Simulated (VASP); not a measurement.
# YbRh (Pm-3m) in VASP: further runs, part 2 of 2

VASP 6.6.1. The steps go on from the part before.

## Step 3: Single point, r2SCAN

This run uses another cell than the first one, of 17.94 Å³/atom.

Contents of POSCAR:

```
YbRh
1.0
    3.2984663889      0.0000000000      0.0000000000
    0.0000000000      3.2984663889      0.0000000000
    0.0000000000      0.0000000000      3.2984663889
Yb Rh
1 1
Direct
    0.5000000000      0.5000000000      0.5000000000
    0.0000000000      0.0000000000      0.0000000000
```

Contents of INCAR.step1:

```
SYSTEM = YbRh
PREC = Accurate
ENCUT = 520
ISMEAR = -1
SIGMA = 0.1
LREAL = .FALSE.
LASPH = .TRUE.
NELM = 60
NBANDS = 26
GGA = PE
ALGO = Normal
EDIFF = 1E-4
LWAVE = .TRUE.
LCHARG = .FALSE.
```

Contents of INCAR.step2:

```
SYSTEM = YbRh
PREC = Accurate
ENCUT = 520
EDIFF = 1E-6
ISMEAR = -1
SIGMA = 0.1
LREAL = .FALSE.
LASPH = .TRUE.
NELM = 60
ALGO = Normal
ISIF = 2
LWAVE = .FALSE.
LCHARG = .FALSE.
METAGGA = R2SCAN
LMIXTAU = .TRUE.
NBANDS = 26
ISTART = 1
```

Contents of KPOINTS:

```
regular mesh
0
G
  7 7 7
  0 0 0
```

Potentials or basis: VASP PAW PBE potentials, release 64 (Yb, Rh_pv).

Started as:

```
> cat potpaw_PBE.64/Yb/POTCAR potpaw_PBE.64/Rh_pv/POTCAR > POTCAR
> cp INCAR.step1 INCAR
> mpirun -np 1 vasp_std > vasp.out
> cp INCAR.step2 INCAR
> mpirun -np 1 vasp_std > vasp.out
```

OUTCAR:

```text
SYSTEM = YbRh
   PREC = Accurate
   ENCUT = 520
   EDIFF = 1E-6
   ISMEAR = -1
   LREAL = .FALSE.
   LASPH = .TRUE.
   NELM = 60
   ISIF = 2
   METAGGA = R2SCAN
   ISTART = 1

 ion  position               nearest neighbor table
   1  0.500  0.500  0.500-   2 2.86   2 2.86   2 2.86   2 2.86   2 2.86   2 2.86   2 2.86   2 2.86

   2  0.000  0.000  0.000-   1 2.86   1 2.86   1 2.86   1 2.86   1 2.86   1 2.86   1 2.86   1 2.86

  LATTYP: Found a simple cubic cell.
 ALAT       =     3.2984663889

  Lattice vectors:

 A1 = (   3.2984663889,   0.0000000000,   0.0000000000)
 A2 = (   0.0000000000,   3.2984663889,   0.0000000000)
 A3 = (   0.0000000000,   0.0000000000,   3.2984663889)

Analysis of symmetry for initial positions (statically):
=====================================================================
 Subroutine PRICEL returns:
 Original cell was already a primitive cell.

 Routine SETGRP: Setting up the symmetry group for a
 simple cubic supercell.

 Subroutine GETGRP returns: Found 48 space group operations
 (whereof 48 operations were pure point group operations)
 out of a pool of 48 trial point group operations.

The static configuration has the point symmetry O_h .

Analysis of symmetry for dynamics (positions and initial velocities):
=====================================================================
 Subroutine PRICEL returns:
 Original cell was already a primitive cell.

 Routine SETGRP: Setting up the symmetry group for a
 simple cubic supercell.

 Subroutine GETGRP returns: Found 48 space group operations
 (whereof 48 operations were pure point group operations)
 out of a pool of 48 trial point group operations.

The dynamic configuration has the point symmetry O_h .

 Subroutine INISYM returns: Found 48 space group operations
 (whereof 48 operations are pure point group operations),
 and found     1 'primitive' translations
[... 102 lines left out ...]
   NUPDOWN=      -1.0000    fix difference up-down
   EMIN   =  10.00;   EMAX   =-10.00  energy-range for DOS
   EFERMI =   0.00;   METHOD = LEGACY
   ISMEAR =    -1;   SIGMA  =   0.10  broadening in eV -4-tet -1-fermi 0-gaus
   EFERMI_NEDOS =   21; number of points for ismear=-14 and -15
   IALGO  =     38    algorithm
   IMIX   =      4    mixing-type and parameters
     AMIX     =   0.40;   BMIX     =  1.00
     AMIX_MAG =   1.60;   BMIX_MAG =  1.00
  volume/ion in A,a.u.               =      17.94       121.09
  Fermi-wavevector in a.u.,A,eV,Ry     =   1.683130  3.180654 38.544302  2.832926
  Thomas-Fermi vector in A             =   2.766386
   LORBIT       =      0    0 simple, 1 ext, 2 COOP (PROOUT), +10 PAW based schemes
   METAGGA = R2SCAN    functional components
   LHFCALC =     F    Hartree Fock is set to
   AEXX    =    0.0000 exact exchange contribution
   IVDW    =     0    specifies the selected vdW correction
   LEPSILON=     F    determine dielectric tensor
   LRPA    =     F    only Hartree local field effects (RPA)
 non-spin polarized calculation
  energy-cutoff  :      520.00
  volume of cell :       35.89
 maximum number of plane-waves:       979
 NGX is ok and might be reduce to    28
   NGX = 13   NGY = 13   NGZ = 13

 number of electron      39.0000003 magnetization

 Free energy of the ion-electron system (eV)
  ---------------------------------------------------
  ext. energy  EPLUGINS =         0.00000000
  ---------------------------------------------------
  free energy    TOTEN  =       -61.01282611 eV

  energy without entropy =      -60.83572813  energy(sigma->0) =      -60.92427712

 E-fermi :   5.9487     XC(G=0): -13.6359

 val. band max:        5.8995764023   @ k =   0.4286   0.0000   0.0000
 cond. band min:       5.9938460910   @ k =   0.4286   0.2857   0.1429
 fundamental gap:      0.0942696887
 Fermi energy:         5.9487337597

 k-point     1 :       0.0000    0.0000    0.0000
  band No.  band energies     occupation
      1     -46.8157      2.00000
      2     -41.0950      2.00000
      3     -41.0950      2.00000
      4     -41.0950      2.00000
      5     -18.2179      2.00000
      6     -18.2179      2.00000
[... 569 lines left out ...]
     25      14.8145      0.00000
     26      15.9264      0.00000

------------------------ aborting loop because EDIFF is reached ----------------------------------------

  FORCE on cell =-STRESS in cart. coord.  units (eV):
  Direction    XX          YY          ZZ          XY          YZ          ZX
  --------------------------------------------------------------------------------------
  -------------------------------------------------------------------------------------
  Total        1.5614481      1.5614481      1.5614481     -0.0000000     -0.0000000     -0.0000000
  in kB       69.7111018     69.7111018     69.7111018     -0.0000000     -0.0000000     -0.0000000
  external PRESSURE =      69.7111018 kB  Pullay stress =       0.0000000 kB

 VOLUME and BASIS-vectors are now :
 -----------------------------------------------------------------------------
  energy-cutoff  :      520.00
  volume of cell :       35.89
      direct lattice vectors                 reciprocal lattice vectors
     3.298466389  0.000000000  0.000000000     0.303171196  0.000000000  0.000000000
     0.000000000  3.298466389  0.000000000     0.000000000  0.303171196  0.000000000
     0.000000000  0.000000000  3.298466389     0.000000000  0.000000000  0.303171196

 POSITION                                       TOTAL-FORCE (eV/Angst)
 -----------------------------------------------------------------------------------
      1.64923      1.64923      1.64923         0.000000      0.000000      0.000000
      0.00000      0.00000      0.00000         0.000000      0.000000      0.000000
 -----------------------------------------------------------------------------------
    total drift:                                0.000000      0.000000      0.000000

  FREE ENERGIE OF THE ION-ELECTRON SYSTEM (eV)
  ---------------------------------------------------
  free  energy   TOTEN  =       -61.0128261056 eV

  energy  without entropy=      -60.8357281334  energy(sigma->0) =      -60.92427712
```

It took 2.1 min on 1 thread of AMD EPYC 7R43 (Zen 3), shared host; peak memory 0.16 GiB.

Results:

| Item | Value |
| --- | --- |
| Free energy | -61.0128 eV |
| Pressure | 7.0 GPa |
| Band gap on the k mesh | zero (an odd number of electrons rules out a gap without spin polarisation) |

Levels at points of the mesh, in eV from the Fermi level:
```csv
k point,band 18,band 19,band 20,band 21,band 22,band 23
"(0.00, 0.00, 0.00)",-0.49,-0.49,-0.47,3.99,3.99,8.84
```

Caveat: the cell stands under pressure; the PAW data sets were made with another functional, which shifts forces and pressure a little; spin-orbit coupling is left out, which moves the levels of the heavy elements. Spin polarisation is off, so any magnetic state and its effect on volume and gap are missing.

## Step 4: Single point, r2SCAN

This run uses another cell than the first one, of 18.49 Å³/atom.

Contents of POSCAR:

```
YbRh
1.0
    3.3317864864      0.0000000000      0.0000000000
    0.0000000000      3.3317864864      0.0000000000
    0.0000000000      0.0000000000      3.3317864864
Yb Rh
1 1
Direct
    0.5000000000      0.5000000000      0.5000000000
    0.0000000000      0.0000000000      0.0000000000
```

Contents of INCAR.step1:

```
SYSTEM = YbRh
  ALGO = Normal
  EDIFF = 1E-4
  ENCUT = 520
  GGA = PE
  ISMEAR = -1
  LASPH = .TRUE.
  LCHARG = .FALSE.
  LREAL = .FALSE.
  LWAVE = .TRUE.
  NBANDS = 26
  NELM = 100
  PREC = Accurate
  SIGMA = 0.1
```

Contents of INCAR.step2:

```
SYSTEM = YbRh
  ALGO = Normal
  EDIFF = 1E-6
  ENCUT = 520
  ISIF = 2
  ISMEAR = -1
  ISTART = 1
  LASPH = .TRUE.
  LCHARG = .FALSE.
  LMIXTAU = .TRUE.
  LREAL = .FALSE.
  LWAVE = .FALSE.
  METAGGA = R2SCAN
  NBANDS = 26
  NELM = 100
  PREC = Accurate
  SIGMA = 0.1
```

Contents of KPOINTS:

```
k-points
0
G
  7 7 7
  0 0 0
```

Potentials or basis: VASP PAW PBE potentials, release 64 (Yb, Rh_pv).

Started as:

```
> cat potpaw_PBE.64/Yb/POTCAR potpaw_PBE.64/Rh_pv/POTCAR > POTCAR
> cp INCAR.step1 INCAR
> mpirun -np 1 vasp_std > vasp.out
> cp INCAR.step2 INCAR
> mpirun -np 1 vasp_std > vasp.out
```

OUTCAR:

```text
SYSTEM = YbRh
   EDIFF = 1E-6
   ENCUT = 520
   ISIF = 2
   ISMEAR = -1
   ISTART = 1
   LASPH = .TRUE.
   LREAL = .FALSE.
   METAGGA = R2SCAN
   NELM = 100
   PREC = Accurate

 ion  position               nearest neighbor table
   1  0.500  0.500  0.500-   2 2.89   2 2.89   2 2.89   2 2.89   2 2.89   2 2.89   2 2.89   2 2.89

   2  0.000  0.000  0.000-   1 2.89   1 2.89   1 2.89   1 2.89   1 2.89   1 2.89   1 2.89   1 2.89

  LATTYP: Found a simple cubic cell.
 ALAT       =     3.3317864864

  Lattice vectors:

[... 761 lines left out ...]

  FORCE on cell =-STRESS in cart. coord.  units (eV):
  Direction    XX          YY          ZZ          XY          YZ          ZX
  --------------------------------------------------------------------------------------
  -------------------------------------------------------------------------------------
  Total        0.7419702      0.7419702      0.7419702      0.0000000      0.0000000     -0.0000000
  in kB       32.1414563     32.1414563     32.1414563      0.0000000      0.0000000     -0.0000000
  external PRESSURE =      32.1414563 kB  Pullay stress =       0.0000000 kB

 VOLUME and BASIS-vectors are now :
 -----------------------------------------------------------------------------
  energy-cutoff  :      520.00
  volume of cell :       36.99
      direct lattice vectors                 reciprocal lattice vectors
     3.331786486  0.000000000  0.000000000     0.300139281  0.000000000  0.000000000
     0.000000000  3.331786486  0.000000000     0.000000000  0.300139281  0.000000000
     0.000000000  0.000000000  3.331786486     0.000000000  0.000000000  0.300139281

 POSITION                                       TOTAL-FORCE (eV/Angst)
 -----------------------------------------------------------------------------------
      1.66589      1.66589      1.66589         0.000000      0.000000      0.000000
      0.00000      0.00000      0.00000         0.000000      0.000000      0.000000
 -----------------------------------------------------------------------------------
    total drift:                                0.000000      0.000000      0.000000

  FREE ENERGIE OF THE ION-ELECTRON SYSTEM (eV)
  ---------------------------------------------------
  free  energy   TOTEN  =       -61.0478750729 eV

  energy  without entropy=      -60.8649265405  energy(sigma->0) =      -60.95640081
```

OUTCAR.step1:

```text
SYSTEM = YbRh
   EDIFF = 1E-4
   ENCUT = 520
   GGA = PE
   ISMEAR = -1
   LASPH = .TRUE.
   LREAL = .FALSE.
[... 794 lines left out ...]
      1.66589      1.66589      1.66589         0.000000      0.000000      0.000000
      0.00000      0.00000      0.00000         0.000000      0.000000      0.000000
 -----------------------------------------------------------------------------------
    total drift:                                0.000000      0.000000      0.000000

  FREE ENERGIE OF THE ION-ELECTRON SYSTEM (eV)
  ---------------------------------------------------
  free  energy   TOTEN  =       -11.9309521449 eV

  energy  without entropy=      -11.7469591060  energy(sigma->0) =      -11.83895563
```

Run time: 2.7 min. Hardware: 1 thread of AMD EPYC 7R43 (Zen 3), shared host; peak memory 0.15 GiB.

Results:

```
Free energy            : -61.0479 eV
Pressure               : 3.2 GPa
Band gap on the k mesh : zero (an odd number of electrons rules out a gap without spin polarisation)
```

Levels at points of the mesh, in eV from the Fermi level:
```csv
k point,band 16,band 17,band 18,band 19,band 20,band 21,band 22,band 23,band 24,band 25
"(0.00, 0.00, 0.00)",-0.51,-0.48,-0.48,-0.48,-0.46,3.96,3.96,8.69,8.69,8.69
```

Caveat: the cell stands under pressure; the PAW data sets were made with another functional, which shifts forces and pressure a little; spin-orbit coupling is left out, which moves the levels of the heavy elements. Spin polarisation is off, so any magnetic state and its effect on volume and gap are missing.

## Step 5: Summary

```csv
cell,gap on the mesh (eV),pressure (GPa)
"a = 3.264 Å, 2 atoms",none,11.5
"a = 3.298 Å, 2 atoms",none,7.0
"a = 3.332 Å, 2 atoms",none,3.2
```

Alike in all rows: task single point; level r2SCAN; potentials or basis VASP PAW PBE potentials, release 64 (Yb, Rh_pv); no spin polarisation; k mesh 7 × 7 × 7; cutoff (eV) 520; smearing fermi-dirac 0.1 eV.

Caveats: the cell stands under pressure; the PAW data sets were made with another functional, which shifts forces and pressure a little; spin-orbit coupling is left out, which moves the levels of the heavy elements.

Total energies depend on the potentials used, so only differences within one code and one set of settings carry meaning.
